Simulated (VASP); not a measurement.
# TiPd in VASP: notebook

Runs on TiPd. Level: r2SCAN. Tasks: single point.

All numbers are computed with VASP 6.6.1; they aren't measurements. Logs are shortened: lines on timing, memory, paths and dates and some standing lists are left out, and cuts for length are marked.

**1. The cell of the first run**

The structure is cubic, space group Pm-3m (No. 221). The conventional cell has a = 3.085 Å, b = 3.085 Å, c = 3.085 Å, α = 90.00°, β = 90.00°, γ = 90.00°. Ti (site symmetry m-3m) has 8 Pd at 2.67 Å and 6 Ti at 3.08 Å within 3.5 Å. Pd (site symmetry m-3m) has 8 Ti at 2.67 Å and 6 Pd at 3.08 Å within 3.5 Å.

**2. Single point, r2SCAN (strain -0.030 along x and y, -0.030 along z)**

File POSCAR:

```
TiPd
1.0
    3.0846000000      0.0000000000      0.0000000000
    0.0000000000      3.0846000000      0.0000000000
    0.0000000000      0.0000000000      3.0846000000
Ti Pd
1 1
Direct
    0.5000000000      0.5000000000      0.5000000000
    0.0000000000      0.0000000000      0.0000000000
```

File INCAR.step1:

```
PREC = Accurate ; ENCUT = 520
ISMEAR = 0 ; SIGMA = 0.15
LREAL = False ; LASPH = True
NELM = 60 ; NBANDS = 18
GGA = PE ; ALGO = Normal
EDIFF = 1E-4 ; LWAVE = True
LCHARG = False
```

File INCAR.step2:

```
PREC = Accurate ; ENCUT = 520
EDIFF = 1E-6 ; ISMEAR = 0
SIGMA = 0.15 ; LREAL = False
LASPH = True ; NELM = 60
ALGO = Normal ; ISIF = 2
LWAVE = False ; LCHARG = False
METAGGA = R2SCAN ; LMIXTAU = True
NBANDS = 18 ; ISTART = 1
```

File KPOINTS:

```
regular mesh
0
Gamma
  16 16 16
```

Potentials or basis: VASP PAW PBE potentials, release 64 (Ti_sv, Pd).

Started as:

```console
> cat potpaw_PBE.64/Ti_sv/POTCAR potpaw_PBE.64/Pd/POTCAR > POTCAR
> cp INCAR.step1 INCAR
> mpirun -np 1 vasp_std > vasp.out
> cp INCAR.step2 INCAR
> mpirun -np 1 vasp_std > vasp.out
```

OUTCAR:

```text
PREC = Accurate
   ENCUT = 520
   EDIFF = 1E-6
   ISMEAR = 0
   LREAL = False
   LASPH = True
   NELM = 60
   ISIF = 2
   METAGGA = R2SCAN
   ISTART = 1

 ion  position               nearest neighbor table
   1  0.500  0.500  0.500-   2 2.67   2 2.67   2 2.67   2 2.67   2 2.67   2 2.67   2 2.67   2 2.67

   2  0.000  0.000  0.000-   1 2.67   1 2.67   1 2.67   1 2.67   1 2.67   1 2.67   1 2.67   1 2.67

  LATTYP: Found a simple cubic cell.
 ALAT       =     3.0846000000

  Lattice vectors:

 A1 = (   3.0846000000,   0.0000000000,   0.0000000000)
 A2 = (   0.0000000000,   3.0846000000,   0.0000000000)
 A3 = (   0.0000000000,   0.0000000000,   3.0846000000)

Analysis of symmetry for initial positions (statically):
=====================================================================
 Subroutine PRICEL returns:
 Original cell was already a primitive cell.

 Routine SETGRP: Setting up the symmetry group for a
 simple cubic supercell.

 Subroutine GETGRP returns: Found 48 space group operations
 (whereof 48 operations were pure point group operations)
 out of a pool of 48 trial point group operations.

The static configuration has the point symmetry O_h .

Analysis of symmetry for dynamics (positions and initial velocities):
=====================================================================
 Subroutine PRICEL returns:
 Original cell was already a primitive cell.

 Routine SETGRP: Setting up the symmetry group for a
 simple cubic supercell.

 Subroutine GETGRP returns: Found 48 space group operations
 (whereof 48 operations were pure point group operations)
 out of a pool of 48 trial point group operations.

The dynamic configuration has the point symmetry O_h .

 Subroutine INISYM returns: Found 48 space group operations
 (whereof 48 operations are pure point group operations),
 and found     1 'primitive' translations

----------------------------------------------------------------------------------------

                                     Primitive cell

  volume of cell :      29.3492

  direct lattice vectors                    reciprocal lattice vectors
     3.084600000  0.000000000  0.000000000     0.324191143  0.000000000  0.000000000
     0.000000000  3.084600000  0.000000000     0.000000000  0.324191143  0.000000000
     0.000000000  0.000000000  3.084600000     0.000000000  0.000000000  0.324191143

  length of vectors
     3.084600000  3.084600000  3.084600000     0.324191143  0.324191143  0.324191143

  position of ions in fractional coordinates (direct lattice)
     0.500000000  0.500000000  0.500000000
     0.000000000  0.000000000  0.000000000

  ion indices of the primitive-cell ions
   primitive index   ion index
                 1           1
                 2           2

----------------------------------------------------------------------------------------

 KPOINTS: regular mesh

Automatic generation of k-mesh.
 Grid dimensions read from file:
 generate k-points for:   16   16   16

 Generating k-lattice:

  Cartesian coordinates                     Fractional coordinates (reciprocal lattice)
     0.020261946  0.000000000  0.000000000     0.062500000  0.000000000  0.000000000
     0.000000000  0.020261946  0.000000000     0.000000000  0.062500000  0.000000000
     0.000000000  0.000000000  0.020261946     0.000000000  0.000000000  0.062500000

  Length of vectors
     0.020261946  0.020261946  0.020261946

  Shift w.r.t. Gamma in fractional coordinates (k-lattice)
     0.000000000  0.000000000  0.000000000

 Subroutine IBZKPT returns following result:
 ===========================================

 Found    165 irreducible k-points:

 Following reciprocal coordinates:
            Coordinates               Weight
  0.000000  0.000000  0.000000      1.000000
  0.062500  0.000000  0.000000      6.000000
  0.125000  0.000000  0.000000      6.000000
  0.187500  0.000000  0.000000      6.000000
  0.250000  0.000000  0.000000      6.000000
  0.312500  0.000000  0.000000      6.000000
[... 16 lines left out ...]
  0.437500  0.125000  0.000000     24.000000
[... 51 lines left out ...]
      6       5.5586      2.00000
[... 10 lines left out ...]
     17      23.7847      0.00000
     18      23.7847      0.00000

 k-point     7 :       0.3750    0.0000    0.0000
  band No.  band energies     occupation
      1     -48.8472      2.00000
      2     -24.1653      2.00000
      3     -23.9570      2.00000
      4     -23.9570      2.00000
      5       4.9489      2.00000
      6       5.7502      2.00000
[... 10 lines left out ...]
     17      25.0534      0.00000
     18      25.0534      0.00000

 k-point     8 :       0.4375    0.0000    0.0000
  band No.  band energies     occupation
      1     -48.8447      2.00000
      2     -24.1901      2.00000
      3     -23.9557      2.00000
      4     -23.9557      2.00000
      5       5.2645      2.00000
      6       5.8921      2.00000
[... 10 lines left out ...]
     17      26.3154      0.00000
     18      26.3154      0.00000
[... 229 lines left out ...]
     17      20.1947      0.00000
     18      22.0376      0.00000

 k-point    20 :       0.2500    0.1250    0.0000
  band No.  band energies     occupation
      1     -48.8524      2.00000
      2     -24.0802      2.00000
      3     -23.9930      2.00000
      4     -23.9586      2.00000
      5       4.1870      2.00000
      6       5.4723      2.00000
[... 10 lines left out ...]
     17      21.0614      0.00000
     18      22.9881      0.00000

 k-point    21 :       0.3125    0.1250    0.0000
  band No.  band energies     occupation
      1     -48.8481      2.00000
      2     -24.1235      2.00000
      3     -23.9901      2.00000
      4     -23.9560      2.00000
      5       4.6577      2.00000
      6       5.6547      2.00000
[... 10 lines left out ...]
     17      22.0024      0.00000
     18      24.0874      0.00000

 k-point    22 :       0.3750    0.1250    0.0000
  band No.  band energies     occupation
      1     -48.8444      2.00000
      2     -24.1599      2.00000
      3     -23.9875      2.00000
      4     -23.9538      2.00000
      5       5.0746      2.00000
      6       5.8372      2.00000
[... 10 lines left out ...]
     17      22.9420      0.00000
     18      25.2819      0.00000

 k-point    23 :       0.4375    0.1250    0.0000
  band No.  band energies     occupation
      1     -48.8419      2.00000
      2     -24.1842      2.00000
      3     -23.9858      2.00000
      4     -23.9524      2.00000
      5       5.3585      2.00000
      6       6.0017      2.00000
[... 10 lines left out ...]
     17      23.8157      0.00000
     18      25.8250      0.00000

 k-point    24 :       0.5000    0.1250    0.0000
  band No.  band energies     occupation
      1     -48.8411      2.00000
      2     -24.1927      2.00000
      3     -23.9852      2.00000
      4     -23.9519      2.00000
      5       5.4588      2.00000
      6       6.0995      2.00000
[... 10 lines left out ...]
     17      24.3522      0.00000
     18      25.3210      0.00000

 [... further k-points ...]

------------------------ aborting loop because EDIFF is reached ----------------------------------------

  FORCE on cell =-STRESS in cart. coord.  units (eV):
  Direction    XX          YY          ZZ          XY          YZ          ZX
  --------------------------------------------------------------------------------------
  -------------------------------------------------------------------------------------
  Total        2.5779800      2.5779800      2.5779800     -0.0000000     -0.0000000     -0.0000000
  in kB      140.7322286    140.7322286    140.7322286     -0.0000000     -0.0000000     -0.0000000
  external PRESSURE =     140.7322286 kB  Pullay stress =       0.0000000 kB

 VOLUME and BASIS-vectors are now :
 -----------------------------------------------------------------------------
  energy-cutoff  :      520.00
  volume of cell :       29.35
      direct lattice vectors                 reciprocal lattice vectors
     3.084600000  0.000000000  0.000000000     0.324191143  0.000000000  0.000000000
     0.000000000  3.084600000  0.000000000     0.000000000  0.324191143  0.000000000
     0.000000000  0.000000000  3.084600000     0.000000000  0.000000000  0.324191143

 POSITION                                       TOTAL-FORCE (eV/Angst)
 -----------------------------------------------------------------------------------
      1.54230      1.54230      1.54230         0.000000      0.000000      0.000000
      0.00000      0.00000      0.00000         0.000000      0.000000      0.000000
 -----------------------------------------------------------------------------------
    total drift:                                0.000000      0.000000     -0.000000

  FREE ENERGIE OF THE ION-ELECTRON SYSTEM (eV)
  ---------------------------------------------------
  free  energy   TOTEN  =       -36.7677596628 eV

  energy  without entropy=      -36.7363581556  energy(sigma->0) =      -36.75205891
```

Wall time 98 s (1 thread of Intel Xeon 6975P-C (Granite Rapids), shared host); peak memory 0.22 GiB.

Results:

```yaml
Free_energy: -36.7678 eV
Pressure: 14.1 GPa
Band_gap_on_the_k_mesh: zero (bands 11 and 12 overlap by 2.61 eV)
```

Caveat: the cell differs from its parent crystal (strain -0.030 along x and y, -0.030 along z); the cell stands under pressure; the PAW data sets were made with another functional, which shifts forces and pressure a little.

**3. Single point, r2SCAN (strain -0.030 along x and y, +0.000 along z)**

POSCAR, as its differences from that of step 2:

```diff
@@ -4,3 +4,3 @@
     0.0000000000      3.0846000000      0.0000000000
-    0.0000000000      0.0000000000      3.0846000000
+    0.0000000000      0.0000000000      3.1800000000
 Ti Pd
```

File INCAR.step1:

```
PREC = Accurate
ENCUT = 520
ISMEAR = 0
SIGMA = 0.15
LREAL = F
LASPH = T
NELM = 100
NBANDS = 18
GGA = PE
ALGO = Normal
EDIFF = 1E-4
LWAVE = T
LCHARG = F
```

File INCAR.step2:

```
PREC = Accurate
ENCUT = 520
EDIFF = 1E-7
ISMEAR = 0
SIGMA = 0.15
LREAL = F
LASPH = T
NELM = 100
ALGO = Normal
ISIF = 2
LWAVE = F
LCHARG = F
METAGGA = R2SCAN
LMIXTAU = T
NBANDS = 18
ISTART = 1
```

KPOINTS is that of step 2.

Potentials or basis: VASP PAW PBE potentials, release 64 (Ti_sv, Pd).

Started as:

```console
> cat potpaw_PBE.64/Ti_sv/POTCAR potpaw_PBE.64/Pd/POTCAR > POTCAR
> cp INCAR.step1 INCAR
> mpirun -np 1 vasp_std > vasp.out
> cp INCAR.step2 INCAR
> mpirun -np 1 vasp_std > vasp.out
```

Run time: 4.1 min. Hardware: 1 thread of Intel Xeon 6975P-C (Granite Rapids), shared host; peak memory 0.34 GiB.

Results (log left out):

```yaml
Free_energy: -36.8315 eV
Pressure: 7.5 GPa
Band_gap_on_the_k_mesh: zero (bands 11 and 12 overlap by 2.44 eV)
```

Stress tensor (GPa, compression positive):
```
7.10 0.00 0.00
0.00 7.10 0.00
0.00 0.00 8.21
```

Levels at points of the mesh, in eV from the Fermi level:
| k point | band 7 | band 8 | band 9 | band 10 | band 11 | band 12 | band 13 | band 14 | band 15 | band 16 |
| --- | --- | --- | --- | --- | --- | --- | --- | --- | --- | --- |
| (0.00, 0.00, 0.00) | -5.83 | -3.46 | -3.46 | -3.29 | 0.42 | 0.65 | 2.36 | 2.36 | 2.39 | 8.00 |
| (0.50, 0.00, 0.00) | -3.88 | -3.79 | -3.73 | -3.00 | -0.93 | -0.47 | 0.21 | 0.47 | 1.66 | 3.41 |
| (0.50, 0.50, 0.00) | -4.62 | -4.62 | -2.10 | -0.62 | 0.52 | 0.52 | 1.22 | 2.40 | 2.40 | 2.67 |
| (0.00, 0.00, 0.50) | -3.95 | -3.69 | -3.69 | -2.92 | -1.03 | -0.90 | 0.49 | 0.49 | 1.78 | 3.04 |
| (0.50, 0.00, 0.50) | -4.42 | -4.37 | -2.24 | -0.86 | 0.27 | 0.30 | 0.92 | 2.39 | 2.43 | 2.56 |
| (0.50, 0.50, 0.50) | -4.92 | -2.20 | -2.06 | -2.03 | -1.92 | -1.92 | 2.59 | 2.73 | 7.61 | 8.89 |

Caveat: the cell differs from its parent crystal (strain -0.030 along x and y, +0.000 along z); the cell stands under pressure; the PAW data sets were made with another functional, which shifts forces and pressure a little.

**4. Single point, r2SCAN (strain -0.015 along x and y, -0.030 along z)**

File POSCAR:

```
TiPd
1.0
    3.1323000000      0.0000000000      0.0000000000
    0.0000000000      3.1323000000      0.0000000000
    0.0000000000      0.0000000000      3.0846000000
Ti Pd
1 1
Direct
    0.5000000000      0.5000000000      0.5000000000
    0.0000000000      0.0000000000      0.0000000000
```

File INCAR.step1:

```
SYSTEM = TiPd
PREC     = Accurate       ! precision mode
ENCUT    = 520            ! plane-wave cutoff, eV
ISMEAR   = 0              ! smearing method
SIGMA    = 0.15           ! smearing width, eV
LREAL    = .FALSE.        ! projectors in reciprocal space
LASPH    = .TRUE.         ! aspherical terms in the spheres
NELM     = 60             ! most SCF steps
NBANDS   = 18             ! bands
GGA      = PE             ! functional
ALGO     = Normal         ! electronic algorithm
EDIFF    = 1E-4           ! SCF threshold, eV
LWAVE    = .TRUE.         ! write WAVECAR
LCHARG   = .FALSE.        ! write CHGCAR
```

File INCAR.step2:

```
SYSTEM = TiPd
PREC     = Accurate       ! precision mode
ENCUT    = 520            ! plane-wave cutoff, eV
EDIFF    = 1E-6           ! SCF threshold, eV
ISMEAR   = 0              ! smearing method
SIGMA    = 0.15           ! smearing width, eV
LREAL    = .FALSE.        ! projectors in reciprocal space
LASPH    = .TRUE.         ! aspherical terms in the spheres
NELM     = 60             ! most SCF steps
ALGO     = Normal         ! electronic algorithm
ISIF     = 2              ! what is computed and relaxed
LWAVE    = .FALSE.        ! write WAVECAR
LCHARG   = .FALSE.        ! write CHGCAR
METAGGA  = R2SCAN         ! meta-GGA
LMIXTAU  = .TRUE.       
NBANDS   = 18             ! bands
ISTART   = 1
```

File KPOINTS:

```
Automatic mesh
0
G
  16 16 16
  0 0 0
```

Started as:

```console
> cat potpaw_PBE.64/Ti_sv/POTCAR potpaw_PBE.64/Pd/POTCAR > POTCAR
> cp INCAR.step1 INCAR
> mpirun -np 1 vasp_std > vasp.out
> cp INCAR.step2 INCAR
> mpirun -np 1 vasp_std > vasp.out
```

Wall time 3.8 min (1 thread of Intel Xeon 6975P-C (Granite Rapids), shared host); peak memory 0.34 GiB.

Results (log left out):

* Free energy: -36.8302 eV
* Pressure: 7.5 GPa
* Band gap on the k mesh: zero (bands 11 and 12 overlap by 2.42 eV)

Stress tensor (GPa, compression positive):
```
7.80 0.00 0.00
0.00 7.80 0.00
0.00 0.00 6.97
```

Levels at points of the mesh, in eV from the Fermi level:
| k point | band 8 | band 9 | band 10 | band 11 | band 12 | band 13 | band 14 | band 15 |
| --- | --- | --- | --- | --- | --- | --- | --- | --- |
| (0.00, 0.00, 0.00) | -3.46 | -3.37 | -3.37 | 0.48 | 0.60 | 2.36 | 2.37 | 2.37 |
| (0.50, 0.00, 0.00) | -3.78 | -3.70 | -2.96 | -0.98 | -0.68 | 0.35 | 0.48 | 1.72 |
| (0.50, 0.50, 0.00) | -4.39 | -2.22 | -0.88 | 0.28 | 0.28 | 0.92 | 2.41 | 2.41 |
| (0.00, 0.00, 0.50) | -3.80 | -3.79 | -3.00 | -0.93 | -0.46 | 0.34 | 0.34 | 1.65 |
| (0.50, 0.00, 0.50) | -4.49 | -2.16 | -0.74 | 0.39 | 0.42 | 1.07 | 2.39 | 2.41 |
| (0.50, 0.50, 0.50) | -2.16 | -2.09 | -1.97 | -1.97 | -1.92 | 2.62 | 2.69 | 7.61 |

Caveat: the cell differs from its parent crystal (strain -0.015 along x and y, -0.030 along z); the cell stands under pressure; the PAW data sets were made with another functional, which shifts forces and pressure a little.

**5. Single point, r2SCAN (strain -0.030 along x and y, +0.015 along z)**

File POSCAR:

```
TiPd
1.0
    3.0846000000      0.0000000000      0.0000000000
    0.0000000000      3.0846000000      0.0000000000
    0.0000000000      0.0000000000      3.2277000000
Ti Pd
1 1
Direct
    0.5000000000      0.5000000000      0.5000000000
    0.0000000000      0.0000000000      0.0000000000
```

File INCAR.step1:

```
SYSTEM = TiPd
PREC = Accurate
ENCUT = 520
ISMEAR = 0
SIGMA = 0.15
LREAL = .False.
LASPH = .True.
NELM = 100
NBANDS = 18
GGA = PE
ALGO = Normal
EDIFF = 1E-4
LWAVE = .True.
LCHARG = .False.
```

File INCAR.step2:

```
SYSTEM = TiPd
PREC = Accurate
ENCUT = 520
EDIFF = 1E-6
ISMEAR = 0
SIGMA = 0.15
LREAL = .False.
LASPH = .True.
NELM = 100
ALGO = Normal
ISIF = 2
LWAVE = .False.
LCHARG = .False.
METAGGA = R2SCAN
LMIXTAU = .True.
NBANDS = 18
ISTART = 1
```

File KPOINTS:

```
regular mesh
0
Gamma
  16 16 16
  0 0 0
```

Started as:

```console
> cat potpaw_PBE.64/Ti_sv/POTCAR potpaw_PBE.64/Pd/POTCAR > POTCAR
> cp INCAR.step1 INCAR
> mpirun -np 1 vasp_std > vasp.out
> cp INCAR.step2 INCAR
> mpirun -np 1 vasp_std > vasp.out
```

Run time: 4.1 min. Hardware: 1 thread of Intel Xeon 6975P-C (Granite Rapids), shared host; peak memory 0.34 GiB.

The run converged. Its results:

| Quantity | Value |
| --- | --- |
| Free energy | -36.8509 eV |
| Pressure | 4.5 GPa |
| Band gap on the k mesh | zero (bands 11 and 12 overlap by 2.45 eV) |

Stress tensor (GPa, compression positive):
```
4.07 0.00 0.00
0.00 4.07 0.00
0.00 0.00 5.42
```

Levels at points of the mesh, in eV from the Fermi level:
| k point | band 7 | band 8 | band 9 | band 10 | band 11 | band 12 | band 13 | band 14 | band 15 | band 16 |
| --- | --- | --- | --- | --- | --- | --- | --- | --- | --- | --- |
| (0.00, 0.00, 0.00) | -5.71 | -3.42 | -3.42 | -3.19 | 0.36 | 0.68 | 2.32 | 2.32 | 2.36 | 7.60 |
| (0.50, 0.00, 0.00) | -3.87 | -3.71 | -3.66 | -2.97 | -0.87 | -0.41 | 0.14 | 0.51 | 1.63 | 3.41 |
| (0.50, 0.50, 0.00) | -4.61 | -4.61 | -2.04 | -0.54 | 0.59 | 0.59 | 1.29 | 2.34 | 2.34 | 2.67 |
| (0.00, 0.00, 0.50) | -3.96 | -3.60 | -3.60 | -2.85 | -1.04 | -1.02 | 0.54 | 0.54 | 1.80 | 2.87 |
| (0.50, 0.00, 0.50) | -4.31 | -4.25 | -2.26 | -0.87 | 0.23 | 0.27 | 0.85 | 2.33 | 2.39 | 2.50 |
| (0.50, 0.50, 0.50) | -4.83 | -2.21 | -2.02 | -2.00 | -1.85 | -1.85 | 2.51 | 2.72 | 7.51 | 8.74 |

Caveat: the cell differs from its parent crystal (strain -0.030 along x and y, +0.015 along z); the cell stands under pressure; the PAW data sets were made with another functional, which shifts forces and pressure a little.

**6. The runs side by side**

| cell | gap on the mesh (eV) | pressure (GPa) |
| --- | --- | --- |
| a = 3.085 Å, 2 atoms | none | 14.1 |
| a = 3.085, b = 3.085, c = 3.180 Å, 2 atoms | none | 7.5 |
| a = 3.132, b = 3.132, c = 3.085 Å, 2 atoms | none | 7.5 |
| a = 3.085, b = 3.085, c = 3.228 Å, 2 atoms | none | 4.5 |

Alike in all rows: task single point; level r2SCAN; potentials or basis VASP PAW PBE potentials, release 64 (Ti_sv, Pd); no spin polarisation; k mesh 16 × 16 × 16; cutoff (eV) 520; smearing gaussian 0.15 eV.

Caveats: the cell stands under pressure; the PAW data sets were made with another functional, which shifts forces and pressure a little.

Absolute energies hang on the potentials; compare differences alone.
